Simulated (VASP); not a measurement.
# LaB6: the relaxed cell at several levels, part 2 of 3

Which functional gives the lattice of LaB6 as experiment finds it, and is a dearer one worth its cost? The start is a cell from a database of measured crystal structures.

VASP 6.6.1, plane waves and PAW; the level of theory is named at each step.

Still holding for the runs below: This run has no spin polarisation. Its electron count is odd, so without a moment it is a metal by construction.

So far. Step 2 (Relaxation with PBE): It ends with forces under 0.001 eV/Å and a pressure of -0.02 GPa. The volume lies -0.2 % from that of the database's start, which holds the thermal and zero-point expansion of its experiment. The conventional cell has a = 4.155 Å.

### Step 3. Relaxation with LDA

This step: LDA; plane waves and PAW (La, B) (VASP 6.6.1).

LDA, the lowest rung, knows the local density alone.

File INCAR:

```
SYSTEM = LaB6
PREC = Accurate
ENCUT = 520
EDIFF = 1E-06
NELM = 100
ISMEAR = -1
SIGMA = 0.05
LREAL = .FALSE.
ALGO = Normal
GGA = CA
NBANDS = 21
LASPH = .TRUE.
LORBIT = 11
LWAVE = .FALSE.
LCHARG = .FALSE.
KPAR = 2
IBRION = 2
NSW = 60
ISIF = 3
EDIFFG = -0.01
```

File POSCAR:

```
LaB6
1.0
    4.1570600000      0.0000000000      0.0000000000
    0.0000000000      4.1570600000      0.0000000000
    0.0000000000      0.0000000000      4.1570600000
La B
1 6
Direct
    0.0000000000      0.0000000000      0.0000000000
    0.1985300000      0.5000000000      0.5000000000
    0.5000000000      0.1985300000      0.5000000000
    0.8014700000      0.5000000000      0.5000000000
    0.5000000000      0.8014700000      0.5000000000
    0.5000000000      0.5000000000      0.1985300000
    0.5000000000      0.5000000000      0.8014700000
```

File KPOINTS:

```
Automatic mesh
0
Gamma
7 7 7
0 0 0
```

Potentials, in the order of the species: La and B (PBE family, release 64).

The run is started by

```
> mpirun -np 2 vasp_std
```

Log:

```text
[banner, memory and clock lines left out]
running    2 mpi-ranks, on    1 nodes
 distrk:  each k-point on    1 cores,    2 groups
 distr:  one band on    1 cores,    1 groups

 POSCAR found type information on POSCAR LaB
 POSCAR found :  2 types and       7 ions
|                                                                             |
|               ----> ADVICE to this user running VASP <----                  |
|                                                                             |
|     You enforced a specific xc type in the INCAR file but a different       |
|     [... a line on the potential file left out ...]
|     I HOPE YOU KNOW WHAT YOU ARE DOING!                                     |
|                                                                             |

 LDA part: xc-table for (Slater(with rela. corr.)+CA(PZ))
 , standard interpolation
 POSCAR, INCAR and KPOINTS ok, starting setup
 FFT: planning ... GRIDC
 FFT: planning ... GRID_SOFT
 FFT: planning ... GRID
 WAVECAR not read
 entering main loop
       N       E                     dE             d eps       ncg     rms          rms(c)
DAV:   1     0.218707283753E+03    0.21871E+03   -0.11164E+04   864   0.177E+03
DAV:   2    -0.144558527424E+02   -0.23316E+03   -0.20706E+03  1000   0.298E+02
DAV:   3    -0.566346228541E+02   -0.42179E+02   -0.38845E+02  1254   0.153E+02
DAV:   4    -0.580524005980E+02   -0.14178E+01   -0.14090E+01  1478   0.282E+01
DAV:   5    -0.581180543688E+02   -0.65654E-01   -0.65485E-01  1290   0.458E+00    0.886E+00
DAV:   6    -0.539319223299E+02    0.41861E+01   -0.10693E+01  1311   0.179E+01    0.437E+00
DAV:   7    -0.536456503278E+02    0.28627E+00   -0.43187E+00  1448   0.103E+01    0.185E+00
DAV:   8    -0.537539033575E+02   -0.10825E+00   -0.21466E+00  1443   0.135E+01    0.142E+00
DAV:   9    -0.536208295798E+02    0.13307E+00   -0.33250E-01  1435   0.450E+00    0.690E-01
DAV:  10    -0.536000331875E+02    0.20796E-01   -0.21010E-01  1499   0.354E+00    0.141E-01
DAV:  11    -0.536006370524E+02   -0.60386E-03   -0.94596E-03  1376   0.717E-01    0.114E-01
DAV:  12    -0.536005676651E+02    0.69387E-04   -0.58839E-04  1542   0.163E-01    0.816E-02
DAV:  13    -0.536002273742E+02    0.34029E-03   -0.25497E-03  1443   0.430E-01    0.144E-02
DAV:  14    -0.536002291202E+02   -0.17460E-05   -0.14476E-04  1395   0.118E-01    0.468E-03
DAV:  15    -0.536002285560E+02    0.56421E-06   -0.99441E-06  1379   0.331E-02
   1 F= -.53600229E+02 E0= -.53592604E+02  d E =-.536002E+02
 curvature:   0.00 expect dE= 0.000E+00 dE for cont linesearch  0.000E+00
 trial: gam= 0.00000 g(F)=  0.586E-01 g(S)=  0.207E+00 ort = 0.000E+00 (trialstep = 0.100E+01)
 search vector abs. value=  0.266E+00
 bond charge predicted
       N       E                     dE             d eps       ncg     rms          rms(c)
DAV:   1    -0.539089607464E+02   -0.30873E+00   -0.15447E+01  1206   0.357E+01    0.298E+00
DAV:   2    -0.536320252462E+02    0.27694E+00   -0.86192E-01  1365   0.109E+01    0.136E+00
DAV:   3    -0.535731170906E+02    0.58908E-01   -0.38752E-01  1353   0.615E+00    0.371E-01
DAV:   4    -0.535693446402E+02    0.37725E-02   -0.89048E-02  1463   0.327E+00    0.209E-01
DAV:   5    -0.535692867048E+02    0.57935E-04   -0.14444E-02  1524   0.120E+00    0.169E-01
DAV:   6    -0.535695503528E+02   -0.26365E-03   -0.10238E-03  1229   0.160E-01    0.163E-01
DAV:   7    -0.535693710911E+02    0.17926E-03   -0.87141E-04  1433   0.332E-01    0.513E-02
DAV:   8    -0.535692055976E+02    0.16549E-03   -0.12757E-03  1387   0.343E-01    0.156E-02
DAV:   9    -0.535692057087E+02   -0.11113E-06   -0.51574E-05  1436   0.566E-02    0.133E-02
DAV:  10    -0.535692051312E+02    0.57757E-06   -0.16730E-06  1161   0.909E-03
   2 F= -.53569205E+02 E0= -.53560810E+02  d E =0.310234E-01
[...]
3 F= -.53662803E+02 E0= -.53654756E+02  d E =-.625740E-01
[...]
4 F= -.53663029E+02 E0= -.53655585E+02  d E =-.226822E-03
[...]
5 F= -.53668820E+02 E0= -.53661076E+02  d E =-.601729E-02
[...]
6 F= -.53668820E+02 E0= -.53661070E+02  d E =-.601754E-02
[...]
7 F= -.53668825E+02 E0= -.53661059E+02  d E =-.448812E-05
 trial-energy change:   -0.000004  1 .order   -0.000007   -0.000111    0.000098
 step:   0.4271(harm=  0.4271)  dis= 0.00020  next Energy=   -53.668850 (dE=-0.294E-04)
 bond charge predicted
       N       E                     dE             d eps       ncg     rms          rms(c)
DAV:   1    -0.536688793882E+02   -0.54768E-04   -0.12031E-03  1223   0.309E-01    0.289E-02
DAV:   2    -0.536688526955E+02    0.26693E-04   -0.11445E-04  1403   0.131E-01    0.103E-02
DAV:   3    -0.536688492539E+02    0.34415E-05   -0.10635E-05  1361   0.293E-02    0.286E-03
DAV:   4    -0.536688488873E+02    0.36661E-06   -0.21924E-06  1069   0.110E-02
   8 F= -.53668849E+02 E0= -.53661090E+02  d E =-.287569E-04
 curvature:  -0.23 expect dE=-0.532E-06 dE for cont linesearch -0.870E-07
 trial: gam= 0.00000 g(F)=  0.229E-05 g(S)=  0.500E-09 ort =-0.749E-05 (trialstep = 0.728E+00)
 search vector abs. value=  0.229E-05
 reached required accuracy - stopping structural energy minimisation
```

It took 50 s on 2 MPI ranks of Intel Xeon 6975P-C (Granite Rapids), shared host; peak memory 0.34 GiB.

From OUTCAR (step 3):

```text
The static configuration has the point symmetry O_h .

 Found     20 irreducible k-points:

   NELECT =      29.0000    total number of electrons

 E-fermi :   8.6752

 k-point     1 :       0.0000    0.0000    0.0000
  band No.  band energies     occupation
    ...
     10       1.7608      2.00000
     11       1.7608      2.00000
     12       6.7698      2.00000
     13       6.7698      2.00000
     14       6.7698      2.00000
     15       8.8788      0.03348
     16       8.8788      0.03348
     17       8.8788      0.03348
     18      10.2432      0.00000
     19      10.2432      0.00000
    ...

 k-point     2 :       0.1429    0.0000    0.0000
  band No.  band energies     occupation
    ...
     11       2.8145      2.00000
     12       6.2483      2.00000
     13       6.2483      2.00000
     14       6.8361      2.00000
     15       8.0182      2.00000
     16       9.4814      0.00000
     17       9.4814      0.00000
     18      10.2994      0.00000
     19      10.6585      0.00000
     20      10.6688      0.00000
    ...

  Total       -0.0001555     -0.0001555     -0.0001555      0.0000000      0.0000000      0.0000000
  in kB       -0.0036042     -0.0036042     -0.0036042      0.0000000      0.0000000      0.0000000
  external PRESSURE =      -0.0036042 kB  Pullay stress =       0.0000000 kB

  energy-cutoff  :      520.00
  volume of cell :       69.13
      direct lattice vectors                 reciprocal lattice vectors
     4.104164088  0.000000000  0.000000000     0.243654975 -0.000000000  0.000000000
     0.000000000  4.104164088  0.000000000    -0.000000000  0.243654975  0.000000000
    -0.000000000 -0.000000000  4.104164088    -0.000000000 -0.000000000  0.243654975

 POSITION                                       TOTAL-FORCE (eV/Angst)
 -----------------------------------------------------------------------------------
      0.00000      0.00000      0.00000         0.000000      0.000000      0.000000
      0.81989      2.05208      2.05208        -0.002814     -0.000000     -0.000000
      2.05208      0.81989      2.05208         0.000000     -0.002814     -0.000000
      3.28428      2.05208      2.05208         0.002814      0.000000      0.000000
      2.05208      3.28428      2.05208         0.000000      0.002814      0.000000
      2.05208      2.05208      0.81989         0.000000      0.000000     -0.002814
      2.05208      2.05208      3.28428         0.000000     -0.000000      0.002814
 -----------------------------------------------------------------------------------
    total drift:                                0.000000     -0.000000     -0.000000

  FREE ENERGIE OF THE ION-ELECTRON SYSTEM (eV)
  ---------------------------------------------------
  free  energy   TOTEN  =       -53.6688488873 eV

  energy  without entropy=      -53.6533316916  energy(sigma->0) =      -53.66109029

 total charge
# of ion       s       p       d       f       tot
--------------------------------------------------
    1        2.018   5.632   0.665   0.242   8.557
    2        0.693   1.401   0.000   0.000   2.094
    3        0.693   1.401   0.000   0.000   2.094
    4        0.693   1.401   0.000   0.000   2.094
    5        0.693   1.401   0.000   0.000   2.094
    6        0.693   1.401   0.000   0.000   2.094
    7        0.693   1.401   0.000   0.000   2.094
--------------------------------------------------
tot          6.177  14.039   0.665   0.242  21.123

[... 8 parts as in an earlier step ...]

[... 5 further parts left out ...]
```

CONTCAR:

```
LaB6
   1.00000000000000
     4.1041640877342980    0.0000000000000000    0.0000000000000000
     0.0000000000000000    4.1041640877342980    0.0000000000000000
    -0.0000000000000000   -0.0000000000000000    4.1041640877342980
  La              B
     1     6
Direct
     0.0000000000000000    0.0000000000000000    0.0000000000000000
     0.1997695004744642    0.5000000000000000    0.5000000000000000
     0.5000000000000000    0.1997695004744642    0.5000000000000000
     0.8002304995255358    0.5000000000000000    0.5000000000000000
     0.5000000000000000    0.8002304995255358    0.5000000000000000
     0.5000000000000000    0.5000000000000000    0.1997695004744642
     0.5000000000000000    0.5000000000000000    0.8002304995255358
```

The PAW data sets were made with PBE, though LDA sets exist; this is a small mismatch.

The steps of the relaxation:

```
step  energy less that of the first step (eV)  largest force (eV/Å)  pressure (GPa)  volume (Å³)
   1                                   0.0000                0.4500           -7.06        71.84
   2                                   0.0310                1.2704            6.72        67.24
   3                                  -0.0626                0.2572           -1.21        69.70
   4                                  -0.0628                0.3034            1.06        68.67
   5                                  -0.0686                0.0188           -0.12        69.17
   6                                  -0.0686                0.0132           -0.15        69.18
   7                                  -0.0686                0.0162            0.11        69.09
   8                                  -0.0686                0.0028            0.00        69.13
```

```
conventional cell, symmetrised  before  after  change
                         a (Å)   4.157  4.104  -1.3 %
                         b (Å)   4.157  4.104  -1.3 %
                         c (Å)   4.157  4.104  -1.3 %
              volume (Å³/atom)   10.26   9.88  -3.8 %
```

Final coordinates:

```xyz
7
Lattice="4.1042 0.0000 0.0000 0.0000 4.1042 0.0000 0.0000 0.0000 4.1042" Properties=species:S:1:pos:R:3 pbc="T T T"
La    0.0000    0.0000    0.0000
B     0.8199    2.0521    2.0521
B     2.0521    0.8199    2.0521
B     3.2843    2.0521    2.0521
B     2.0521    3.2843    2.0521
B     2.0521    2.0521    0.8199
B     2.0521    2.0521    3.2843
```

Numbers from this step:

```
free energy (TOTEN)             : -53.6688 eV
energy at zero smearing         : -53.6611 eV
Fermi energy                    : 8.675 eV
pressure                        : -3.60e-4 GPa
SCF cycles over all ionic steps : 66
```

It ends at 9.876 Å³/atom, -3.8 % from the start, with 0.00 GPa left. The conventional cell has a = 4.104 Å.

### Step 4. Relaxation with r2SCAN

This step: r2SCAN; plane waves and PAW (La, B) (VASP 6.6.1).

r2SCAN adds the kinetic-energy density, costs more than a GGA and is run with LASPH.

INCAR: that of step 3 with these lines changed.

```diff
@@ -9,5 +9,5 @@
 ALGO = Normal
-GGA = CA
+METAGGA = R2SCAN
+LASPH = .TRUE.
 NBANDS = 21
-LASPH = .TRUE.
 LORBIT = 11
```

POSCAR is that of step 3.

KPOINTS is that of step 3.

The run is started by

```
> mpirun -np 2 vasp_std
```

Log:

```text
[banner, memory and clock lines left out]
running    2 mpi-ranks, on    1 nodes
[...]
[... a notice as in an earlier step ...]

 LDA part: xc-table for (None), standard interpolation
 POSCAR, INCAR and KPOINTS ok, starting setup
[...]
entering main loop
       N       E                     dE             d eps       ncg     rms          rms(c)
DAV:   1     0.197469806673E+03    0.19747E+03   -0.11584E+04   880   0.182E+03
DAV:   2    -0.448646307114E+02   -0.24233E+03   -0.21783E+03  1040   0.311E+02
DAV:   3    -0.862127277768E+02   -0.41348E+02   -0.38047E+02  1261   0.154E+02
DAV:   4    -0.876582345030E+02   -0.14455E+01   -0.14401E+01  1566   0.294E+01
[...]
DAV:  14    -0.781939364263E+02   -0.63610E-05   -0.10228E-04  1408   0.782E-02    0.830E-03
DAV:  15    -0.781939329118E+02    0.35145E-05   -0.16354E-05  1553   0.325E-02    0.313E-03
DAV:  16    -0.781939331937E+02   -0.28194E-06   -0.13247E-06  1110   0.101E-02
   1 F= -.78193933E+02 E0= -.78186644E+02  d E =-.781939E+02
[...]
DAV:   8    -0.781707850025E+02   -0.16148E-05   -0.91855E-07   697   0.854E-03    0.911E-04
DAV:   9    -0.781707849534E+02    0.49111E-07   -0.21942E-07   615   0.800E-03
   2 F= -.78170785E+02 E0= -.78162550E+02  d E =0.231482E-01
 trial-energy change:    0.023148  1 .order    0.023531   -0.042124    0.089186
 step:   0.3246(harm=  0.3208)  dis= 0.00577  next Energy=   -78.200784 (dE=-0.685E-02)
[...]
N       E                     dE             d eps       ncg     rms          rms(c)
DAV:   1    -0.782025198663E+02   -0.31735E-01   -0.13901E+00   998   0.701E+00    0.446E-01
DAV:   2    -0.782030442594E+02   -0.52439E-03   -0.65657E-02  1372   0.225E+00    0.251E-01
DAV:   3    -0.782009566252E+02    0.20876E-02   -0.16688E-02  1363   0.839E-01    0.560E-02
DAV:   4    -0.782008098721E+02    0.14675E-03   -0.28394E-03  1449   0.442E-01    0.488E-02
DAV:   5    -0.782007728000E+02    0.37072E-04   -0.26952E-04  1371   0.122E-01    0.717E-03
DAV:   6    -0.782007719300E+02    0.87008E-06   -0.21002E-05  1388   0.317E-02    0.438E-03
DAV:   7    -0.782007709405E+02    0.98948E-06   -0.34574E-06  1300   0.137E-02
   3 F= -.78200771E+02 E0= -.78193147E+02  d E =-.683775E-02
[...]
reached required accuracy - stopping structural energy minimisation
```

The job ended after 88 s (2 MPI ranks; peak memory 0.39 GiB).

Parts of OUTCAR (step 4):

```text
  Total       -0.0508614     -0.0508614     -0.0508614      0.0000000     -0.0000000      0.0000000
  in kB       -1.1371331     -1.1371331     -1.1371331      0.0000000     -0.0000000      0.0000000
  external PRESSURE =      -1.1371331 kB  Pullay stress =       0.0000000 kB

 POSITION                                       TOTAL-FORCE (eV/Angst)
 -----------------------------------------------------------------------------------
     -0.00000      0.00000      0.00000        -0.000000      0.000000      0.000000
      0.83036      2.07682      2.07682        -0.002813     -0.000000      0.000000
      2.07682      0.83036      2.07682        -0.000000     -0.002813      0.000000
      3.32328      2.07682      2.07682         0.002813      0.000000     -0.000000
      2.07682      3.32328      2.07682         0.000000      0.002813     -0.000000
      2.07682      2.07682      0.83036        -0.000000     -0.000000     -0.002813
      2.07682      2.07682      3.32328        -0.000000      0.000000      0.002813
 -----------------------------------------------------------------------------------
    total drift:                               -0.000000     -0.000000     -0.000000

  FREE ENERGIE OF THE ION-ELECTRON SYSTEM (eV)
  ---------------------------------------------------
  free  energy   TOTEN  =       -78.2007709405 eV

  energy  without entropy=      -78.1855238632  energy(sigma->0) =      -78.19314740

[... 2 parts as in an earlier step ...]

[... 2 further parts left out ...]
[key lines of the parts left out:]
E-fermi :   8.8196
```

The PAW data sets were made with PBE, which is usual practice but a small mismatch for other functionals.

Step by step:

```
step  energy less that of the first step (eV)  largest force (eV/Å)  pressure (GPa)  volume (Å³)
   1                                   0.0000                0.3686           -0.82        71.84
   2                                   0.0231                0.7857            1.58        71.29
   3                                  -0.0068                0.0028           -0.11        71.66
```

```
conventional cell, symmetrised  before  after  change
                         a (Å)   4.157  4.154  -0.1 %
                         b (Å)   4.157  4.154  -0.1 %
                         c (Å)   4.157  4.154  -0.1 %
              volume (Å³/atom)   10.26  10.24  -0.2 %
```

The relaxed structure:

```xyz
7
Lattice="4.1536 0.0000 0.0000 0.0000 4.1536 0.0000 0.0000 0.0000 4.1536" Properties=species:S:1:pos:R:3 pbc="T T T"
La    0.0000    0.0000    0.0000
B     0.8304    2.0768    2.0768
B     2.0768    0.8304    2.0768
B     3.3233    2.0768    2.0768
B     2.0768    3.3233    2.0768
B     2.0768    2.0768    0.8304
B     2.0768    2.0768    3.3233
```

It ends at 10.24 Å³/atom, -0.2 % from the start, with -0.11 GPa left. The conventional cell has a = 4.154 Å.

[end of part 2 of 3]

[Lines on the potential files, build, host, timing and source positions are cut from VASP's logs without a mark.]

[Logs are printed without paths, hosts, clocks, repeated set-up lines and the standing remarks that a program may print on its own settings, such as how far it seeks lower states.]

[Hosts, paths, dates, database ids (printed as entryN), source tags and the programs' standing remarks are cut or masked in the printed files.]

[A measured line is paired with the nearest computed mode of its activity, which favours agreement.]

[In band tables of VASP the shares of atoms and orbitals are scaled to a sum of 1 inside the atoms' spheres.]
